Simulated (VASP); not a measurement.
# SnF4 (I4/mmm) in VASP: reference runs

Aim: a first look at SnF4 with PBE, on the cell as given and on a disturbed one.

Everything below comes from runs of VASP 6.6.1. Logs are shortened: lines on timing, memory, paths and dates and some standing lists are left out, and cuts for length are marked.

## (1) The crystal as given

Symmetry: I4/mmm, No. 139, tetragonal system. Conventional cell: a = 4.050 Å, b = 4.050 Å, c = 7.930 Å, α = 90.00°, β = 90.00°, γ = 90.00°. Around Sn (site symmetry 4/mmm) lie 6 F at 1.88 to 2.02 Å. Around F (site symmetry mmm) lie 2 Sn at 2.02 Å. F (site symmetry 4mm) is surrounded by 1 Sn at 1.88 Å.

## (2) Single point, PBE (atoms moved at random, drawn with an rms of 0.05 Å)

INCAR reads:

```
PREC = Accurate
ENCUT = 520
EDIFF = 1E-7
ISMEAR = -1
SIGMA = 0.05
LREAL = F
LASPH = T
NELM = 100
ALGO = Normal
ISIF = 2
LWAVE = F
LCHARG = F
GGA = PE
NBANDS = 29
```

KPOINTS reads:

```
Automatic mesh
0
Gamma
  9 9 9
```

POSCAR reads:

```
SnF4
1.0
   -2.0250000000      2.0250000000      3.9650000000
    2.0250000000     -2.0250000000      3.9650000000
    2.0250000000      2.0250000000     -3.9650000000
Sn F
1 4
Direct
    0.0050320000      0.0049100000      0.0080440000
    0.0015810000      0.5064050000      0.4995560000
    0.4815220000     -0.0013450000      0.4843220000
    0.7591370000      0.7528670000     -0.0124450000
    0.2416460000      0.2495000000      0.0097440000
```

Potentials or basis: VASP PAW PBE potentials, release 64 (Sn_d, F).

Launch:

```
$ cat potpaw_PBE.64/Sn_d/POTCAR potpaw_PBE.64/F/POTCAR > POTCAR
$ mpirun -np 1 vasp_std > vasp.out
```

OUTCAR:

```text
PREC = Accurate
   ENCUT = 520
   EDIFF = 1E-7
   ISMEAR = -1
   LREAL = F
   LASPH = T
   NELM = 100
   ISIF = 2
   GGA = PE

 ion  position               nearest neighbor table
   1  0.005  0.005  0.008-   4 1.89   5 1.90   3 1.94   2 2.02   2 2.03   3 2.11
   2  0.002  0.506  0.500-   1 2.02   1 2.03
   3  0.482  0.999  0.484-   1 1.94   1 2.11
   4  0.759  0.753  0.988-   1 1.89
   5  0.242  0.249  0.010-   1 1.90

  LATTYP: Found a body centered tetragonal cell.
 ALAT       =     4.0500000000
 C/A-ratio  =     1.9580246914

  Lattice vectors:

 A1 = (  -2.0250000000,   2.0250000000,   3.9650000000)
 A2 = (   2.0250000000,  -2.0250000000,   3.9650000000)
 A3 = (   2.0250000000,   2.0250000000,  -3.9650000000)

Analysis of symmetry for initial positions (statically):
=====================================================================
 Subroutine PRICEL returns:
 Original cell was already a primitive cell.

 Routine SETGRP: Setting up the symmetry group for a
 body centered tetragonal supercell.

 Subroutine GETGRP returns: Found  1 space group operations
 (whereof  1 operations were pure point group operations)
 out of a pool of 16 trial point group operations.

The static configuration has the point symmetry C_1 .

Analysis of symmetry for dynamics (positions and initial velocities):
=====================================================================
 Subroutine PRICEL returns:
 Original cell was already a primitive cell.

 Routine SETGRP: Setting up the symmetry group for a
 body centered tetragonal supercell.

 Subroutine GETGRP returns: Found  1 space group operations
 (whereof  1 operations were pure point group operations)
 out of a pool of 16 trial point group operations.

The dynamic configuration has the point symmetry C_1 .

 Subroutine INISYM returns: Found  1 space group operations
 (whereof  1 operations are pure point group operations),
 and found     1 'primitive' translations

----------------------------------------------------------------------------------------

                                     Primitive cell

  volume of cell :      65.0359

  direct lattice vectors                    reciprocal lattice vectors
    -2.025000000  2.025000000  3.965000000     0.000000000  0.246913580  0.126103405
     2.025000000 -2.025000000  3.965000000     0.246913580  0.000000000  0.126103405
     2.025000000  2.025000000 -3.965000000     0.246913580  0.246913580  0.000000000

  length of vectors
     4.891060723  4.891060723  4.891060723     0.277251483  0.277251483  0.349188534

  position of ions in fractional coordinates (direct lattice)
     0.005032000  0.004910000  0.008044000
     0.001581000  0.506405000  0.499556000
     0.481522000  0.998655000  0.484322000
     0.759137000  0.752867000  0.987555000
     0.241646000  0.249500000  0.009744000

  ion indices of the primitive-cell ions
   primitive index   ion index
                 1           1
                 2           2
                 3           3
                 4           4
                 5           5

----------------------------------------------------------------------------------------

 KPOINTS: Automatic mesh

Automatic generation of k-mesh.
 Grid dimensions read from file:
 generate k-points for:    9    9    9

 Generating k-lattice:

  Cartesian coordinates                     Fractional coordinates (reciprocal lattice)
     0.000000000  0.027434842  0.014011489     0.111111111  0.000000000 -0.000000000
     0.027434842  0.000000000  0.014011489     0.000000000  0.111111111 -0.000000000
     0.027434842  0.027434842  0.000000000     0.000000000  0.000000000  0.111111111

  Length of vectors
     0.030805720  0.030805720  0.038798726

  Shift w.r.t. Gamma in fractional coordinates (k-lattice)
     0.000000000  0.000000000  0.000000000

 Subroutine IBZKPT returns following result:
 ===========================================

 Found    365 irreducible k-points:

 Following reciprocal coordinates:
            Coordinates               Weight
  0.000000  0.000000  0.000000      1.000000
  0.111111  0.000000  0.000000      2.000000
  0.000000  0.111111  0.000000      2.000000
  0.000000  0.111111 -0.111111      2.000000
  0.111111  0.000000 -0.111111      2.000000
  0.222222  0.000000 -0.000000      2.000000
[... 16 lines left out ...]
  0.000000  0.333333 -0.111111      2.000000
  0.111111  0.222222 -0.333333      2.000000
 [... further k-points ...]
   k-points           NKPTS =    365   k-points in BZ     NKDIM =    365   number of bands    NBANDS=     29
   number of dos      NEDOS =    301   number of ions     NIONS =      5
   total plane-waves  NPLWV =  46656
   dimension x,y,z NGX =    36 NGY =   36 NGZ =   36
   dimension x,y,z NGXF=    72 NGYF=   72 NGZF=   72
   ions per type =               1   4
   NGX,Y,Z   is equivalent  to a cutoff of  12.24, 12.24, 12.24 a.u.
   NGXF,Y,Z  is equivalent  to a cutoff of  24.47, 24.47, 24.47 a.u.
 SYSTEM =  unknown system
   PREC   = accura    normal or accurate (medium, high low for compatibility)
   ISTART =      0    job   : 0-new  1-cont  2-samecut
   ICHARG =      2    charge: 1-file 2-atom 10-const
   ISPIN  =      1    spin polarized calculation?
   LNONCOLLINEAR =      F non collinear calculations
   LSORBIT =      F    spin-orbit coupling
   LASPH  =      T    aspherical Exc in radial PAW
   ENCUT  =  520.0 eV  38.22 Ry    6.18 a.u.   9.09  9.09  9.09*2*pi/ulx,y,z
   NELM   =    100;   NELMIN=  2; NELMDL= -5     # of ELM steps
   EDIFF  = 0.1E-06   stopping-criterion for ELM
   LREAL  =      F    real-space projection
   EDIFFG = 0.1E-05   stopping-criterion for IOM
   NSW    =      0    number of steps for IOM
   IBRION =     -1    ionic relax: 0-MD 1-quasi-New 2-CG
   NFREE  =      0    steps in history (QN), initial steepest desc. (CG)
   ISIF   =      2    stress and relaxation
   ISYM   =      2    0-nonsym 1-usesym 2-fastsym
   POTIM  = 0.5000    time-step for ionic-motion
   TEBEG  =    0.0;   TEEND  =   0.0 temperature during run
   PSTRESS=    0.0 pullay stress
   NELECT =      42.0000    total number of electrons
   NUPDOWN=      -1.0000    fix difference up-down
   EMIN   =  10.00;   EMAX   =-10.00  energy-range for DOS
   EFERMI =   0.00;   METHOD = LEGACY
   ISMEAR =    -1;   SIGMA  =   0.05  broadening in eV -4-tet -1-fermi 0-gaus
   EFERMI_NEDOS =   21; number of points for ismear=-14 and -15
   IALGO  =     38    algorithm
   IMIX   =      4    mixing-type and parameters
     AMIX     =   0.40;   BMIX     =  1.00
     AMIX_MAG =   1.60;   BMIX_MAG =  1.00
  volume/ion in A,a.u.               =      13.01        87.78
  Fermi-wavevector in a.u.,A,eV,Ry     =   1.415056  2.674067 27.244067  2.002382
  Thomas-Fermi vector in A             =   2.536534
   LORBIT       =      0    0 simple, 1 ext, 2 COOP (PROOUT), +10 PAW based schemes
   GGA     = PE    functional components
   LHFCALC =     F    Hartree Fock is set to
   AEXX    =    0.0000 exact exchange contribution
   IVDW    =     0    specifies the selected vdW correction
   LEPSILON=     F    determine dielectric tensor
   LRPA    =     F    only Hartree local field effects (RPA)
 non-spin polarized calculation
  energy-cutoff  :      520.00
  volume of cell :       65.04
 maximum number of plane-waves:      1778
   NGX = 19   NGY = 19   NGZ = 19

 number of electron      42.0000001 magnetization

 Free energy of the ion-electron system (eV)
  ---------------------------------------------------
  ext. energy  EPLUGINS =         0.00000000
  ---------------------------------------------------
  free energy    TOTEN  =       -22.61341384 eV

  energy without entropy =      -22.61341384  energy(sigma->0) =      -22.61341384

 E-fermi :   1.2291     XC(G=0):  -9.7281

 val. band max:        0.0893581752   @ k =   0.0000  -0.1111  -0.4444
 cond. band min:       3.4187032584   @ k =   0.0000   0.0000   0.0000
 fundamental gap:      3.3293450833
 Fermi energy:         1.2291353510

 k-point     1 :       0.0000    0.0000    0.0000
  band No.  band energies     occupation
      1     -22.4132      2.00000
      2     -22.2618      2.00000
      3     -21.3867      2.00000
      4     -19.7932      2.00000
      5     -19.1295      2.00000
      6     -18.9681      2.00000
[... 21 lines left out ...]
     28      16.2894      0.00000
     29      16.4302      0.00000

 k-point     2 :       0.1111    0.0000    0.0000
  band No.  band energies     occupation
      1     -22.3681      2.00000
      2     -22.2416      2.00000
      3     -21.3734      2.00000
      4     -19.8107      2.00000
      5     -19.1317      2.00000
      6     -18.9696      2.00000
[... 21 lines left out ...]
     28      16.0978      0.00000
     29      16.4892      0.00000

 k-point     3 :       0.0000    0.1111    0.0000
  band No.  band energies     occupation
      1     -22.4031      2.00000
      2     -22.2042      2.00000
      3     -21.3728      2.00000
      4     -19.8123      2.00000
      5     -19.1316      2.00000
      6     -18.9690      2.00000
[... 21 lines left out ...]
     28      16.1360      0.00000
     29      16.4593      0.00000

 k-point     4 :       0.0000    0.1111   -0.1111
  band No.  band energies     occupation
      1     -22.3683      2.00000
      2     -22.2414      2.00000
      3     -21.3740      2.00000
      4     -19.8097      2.00000
      5     -19.1316      2.00000
      6     -18.9696      2.00000
[... 21 lines left out ...]
     28      16.0907      0.00000
     29      16.4903      0.00000

 k-point     5 :       0.1111    0.0000   -0.1111
  band No.  band energies     occupation
      1     -22.4030      2.00000
      2     -22.2040      2.00000
      3     -21.3756      2.00000
      4     -19.8081      2.00000
      5     -19.1316      2.00000
      6     -18.9689      2.00000
[... 21 lines left out ...]
     28      16.0978      0.00000
     29      16.4703      0.00000
[... 510 lines left out ...]
     28      15.9533      0.00000
     29      16.5652      0.00000

 k-point    22 :       0.2222    0.1111   -0.0000
  band No.  band energies     occupation
      1     -22.2584      2.00000
      2     -22.1088      2.00000
      3     -21.3063      2.00000
      4     -19.8956      2.00000
      5     -19.1391      2.00000
      6     -18.9744      2.00000
[... 21 lines left out ...]
     28      15.9514      0.00000
     29      16.7319      0.00000

 k-point    23 :       0.0000    0.3333   -0.1111
  band No.  band energies     occupation
      1     -22.3309      2.00000
      2     -22.0283      2.00000
      3     -21.3064      2.00000
      4     -19.8977      2.00000
      5     -19.1392      2.00000
      6     -18.9733      2.00000
[... 21 lines left out ...]
     28      15.9645      0.00000
     29      16.7316      0.00000

 k-point    24 :       0.1111    0.2222   -0.3333
  band No.  band energies     occupation
      1     -22.2586      2.00000
      2     -22.1078      2.00000
      3     -21.3151      2.00000
      4     -19.8823      2.00000
      5     -19.1391      2.00000
      6     -18.9743      2.00000
[... 21 lines left out ...]
     28      15.9505      0.00000
     29      16.6934      0.00000

 [... further k-points ...]

------------------------ aborting loop because EDIFF is reached ----------------------------------------

  FORCE on cell =-STRESS in cart. coord.  units (eV):
  Direction    XX          YY          ZZ          XY          YZ          ZX
  --------------------------------------------------------------------------------------
  -------------------------------------------------------------------------------------
  Total        3.4520250      4.2966069      2.4114694     -0.0160468     -0.0495164     -0.1226949
  in kB       85.0415718    105.8480759     59.4072013     -0.3953177     -1.2198503     -3.0226210
  external PRESSURE =      83.4322830 kB  Pullay stress =       0.0000000 kB

 VOLUME and BASIS-vectors are now :
 -----------------------------------------------------------------------------
  energy-cutoff  :      520.00
  volume of cell :       65.04
      direct lattice vectors                 reciprocal lattice vectors
    -2.025000000  2.025000000  3.965000000     0.000000000  0.246913580  0.126103405
     2.025000000 -2.025000000  3.965000000     0.246913580  0.000000000  0.126103405
     2.025000000  2.025000000 -3.965000000     0.246913580  0.246913580  0.000000000

 POSITION                                       TOTAL-FORCE (eV/Angst)
 -----------------------------------------------------------------------------------
      0.01604      0.01654      0.00753        -0.086746     -1.397725      0.166742
      2.03387     -0.01067      0.03342         0.077135     -0.101848     -0.041467
      2.02795     -0.06644      3.94857         0.003893      1.750560      0.049373
      1.98710      2.01250      2.07944         0.124193     -0.105090     -0.488410
      0.03564      0.00383      1.90876        -0.118476     -0.145897      0.313762
 -----------------------------------------------------------------------------------
    total drift:                                0.000049      0.000993      0.000358

  FREE ENERGIE OF THE ION-ELECTRON SYSTEM (eV)
  ---------------------------------------------------
  free  energy   TOTEN  =       -22.6134138439 eV

  energy  without entropy=      -22.6134138438  energy(sigma->0) =      -22.61341384
```

Wall time 16 min (1 thread of Intel Xeon Platinum 8375C at 2.90GHz (Ice Lake), shared host); peak memory 0.62 GiB.

What came out:

```
Free energy            : -22.6134 eV
Pressure               : 8.3 GPa
Largest force          : 1.751 eV/Å
Band gap on the k mesh : 3.33 eV, indirect (least direct gap 3.54 eV)
```

Forces on the atoms (eV/Å):
```
Sn  -0.087 -1.398  0.167
F    0.077 -0.102 -0.041
F    0.004  1.751  0.049
F    0.124 -0.105 -0.488
F   -0.118 -0.146  0.314
```

Caveat: spin-orbit coupling is left out, which moves the levels of the heavy elements; an odd mesh through Γ misses points on the zone boundary, where band edges often lie.

## (3) Single point, PBE

INCAR reads:

```
ALGO = Normal
EDIFF = 1E-7
ENCUT = 520
GGA = PE
ISIF = 2
ISMEAR = -1
LASPH = True
LCHARG = True
LELF = True
LREAL = False
LVHAR = True
LWAVE = False
NBANDS = 29
NELM = 100
PREC = Accurate
SIGMA = 0.05
```

KPOINTS reads:

```
k-points
0
Gamma
  9 9 9
```

POSCAR reads:

```
SnF4
1.0
   -2.0250000000      2.0250000000      3.9650000000
    2.0250000000     -2.0250000000      3.9650000000
    2.0250000000      2.0250000000     -3.9650000000
Sn F
1 4
Direct
    0.0000000000      0.0000000000      0.0000000000
    0.0000000000      0.5000000000      0.5000000000
    0.5000000000      0.0000000000      0.5000000000
    0.7630000000      0.7630000000      0.0000000000
    0.2370000000      0.2370000000      0.0000000000
```

Potentials or basis: VASP PAW PBE potentials, release 64 (Sn_d, F).

Launch:

```
$ cat potpaw_PBE.64/Sn_d/POTCAR potpaw_PBE.64/F/POTCAR > POTCAR
$ mpirun -np 1 vasp_std > vasp.out
```

It took 4.7 min on 1 thread of AMD EPYC 7R43 (Zen 3), shared host; peak memory 0.23 GiB.

It converged, with:

- Free energy: -22.6652 eV
- Pressure: 9.2 GPa
- Largest force: 0.856 eV/Å
- Band gap on the k mesh: 3.53 eV, indirect (least direct gap 3.77 eV)

Forces on the atoms (eV/Å):
```
Sn   0.000  0.000  0.000
F    0.000  0.000  0.000
F    0.000  0.000  0.000
F    0.000  0.000 -0.856
F    0.000  0.000  0.856
```

Stress tensor (GPa, compression positive):
```
 8.72  0.00  0.00
 0.00  8.72  0.00
 0.00  0.00 10.09
```

Levels at points of the mesh, in eV from the valence-band top:
| k point | band 17 | band 18 | band 19 | band 20 | band 21 | band 22 | band 23 | band 24 | band 25 | band 26 |
| --- | --- | --- | --- | --- | --- | --- | --- | --- | --- | --- |
| (0.00, 0.00, 0.00) | -1.22 | -1.20 | -1.20 | -0.23 | -0.23 | 3.53 | 11.80 | 12.86 | 12.86 | 14.15 |

Caveat: spin-orbit coupling is left out, which moves the levels of the heavy elements; an odd mesh through Γ misses points on the zone boundary, where band edges often lie.
